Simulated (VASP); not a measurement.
## HfO2: energy above the lowest point against volume scale, fitted and tested on a withheld row

System: HfO2, 2 Hf and 4 O in the cell, space group P4_2/nmc. From the study “HfO2: structure and properties in VASP”.

Method: PBE; plane waves and PAW (Hf_pv, O) (VASP 6.6.1). Settings shared by all rows: PAW datasets (Hf_pv, O), PAW release PBE 64, 6×6×4 k-mesh, ENCUT 520 eV, ISMEAR 0, SIGMA 0.05 eV. Spin-orbit coupling is left out, and with elements this heavy it would split and shift bands near the edges, and it can change the kind of a small gap. No search among competing phases was made, and a listed structure need not be the one stable at ambient conditions. All values are for a static lattice at zero temperature.

Results; the value marked ? is withheld:

```csv
volume scale,energy above the lowest point (meV/atom)
0.94,34.70
0.96,14.99
0.98,3.69
1,0.00
1.02,3.14
1.04,12.44
1.06,?
```

Q: What energy above the lowest point should the row at volume scale = 1.06 hold? Fit a suitable law to the other rows.

**Law.** Energy against volume follows the Birch–Murnaghan form, which is a polynomial in the Eulerian strain: third order, a cubic in t = (V/1)^(−2/3) − 1. In symbols, E = c0 + c1 t + c2 t² + c3 t³, with energy above the lowest point in meV/atom.

**Fit.** Least squares on 6 rows gives c0 = -0.0016297, c1 = 12.0495, c2 = 19198.5 and c3 = 1971.48.

```
volume scale          t  computed     fit  computed − fit
        0.94   0.042113     34.70  34.701          -0.001
        0.96   0.027588     14.99  14.985           0.005
        0.98    0.01356      3.69   3.697          -0.007
           1          0      0.00  -0.002           0.002
        1.02  -0.013115      3.14   3.138           0.002
        1.04  -0.025808     12.44  12.441          -0.001
```

The slope vanishes at t = -3.14e-4, so the minimum lies at V = 1 × (1 + t)^(−3/2) = 1.

Shape and fractional positions are held, so this modulus can lie above that of a cell free to relax.

**Prediction.** At volume scale = 1.06, t = -0.038101, so the law predicts 27.301 meV/atom. The computed value is 27.31 meV/atom, 0.009 above the prediction. The row lies beyond the fitted rows, so this is an extrapolation. The miss is 2.5 times the rms residual of the fit, 0.004.

Wall times in the study that this comes from, which may hold more runs than are used here (VASP, SCF, PBE, HfO2, 6 atoms, k-mesh 6×6×4, cutoff 520 eV): 6 runs, 7 to 7.4 s each, on 4 MPI ranks of AMD EPYC 9R45 (Zen 5), shared host.

[Lines on the potential files, build, host, timing and source positions are cut from VASP's logs without a mark.]

[Logs are printed without paths, hosts, clocks, repeated set-up lines and the standing remarks that a program may print on its own settings, such as how far it seeks lower states.]

[Hosts, paths, dates, database ids (printed as entryN), source tags and the programs' standing remarks are cut or masked in the printed files.]

[A measured line is paired with the nearest computed mode of its activity, which favours agreement.]

[In band tables of VASP the shares of atoms and orbitals are scaled to a sum of 1 inside the atoms' spheres.]
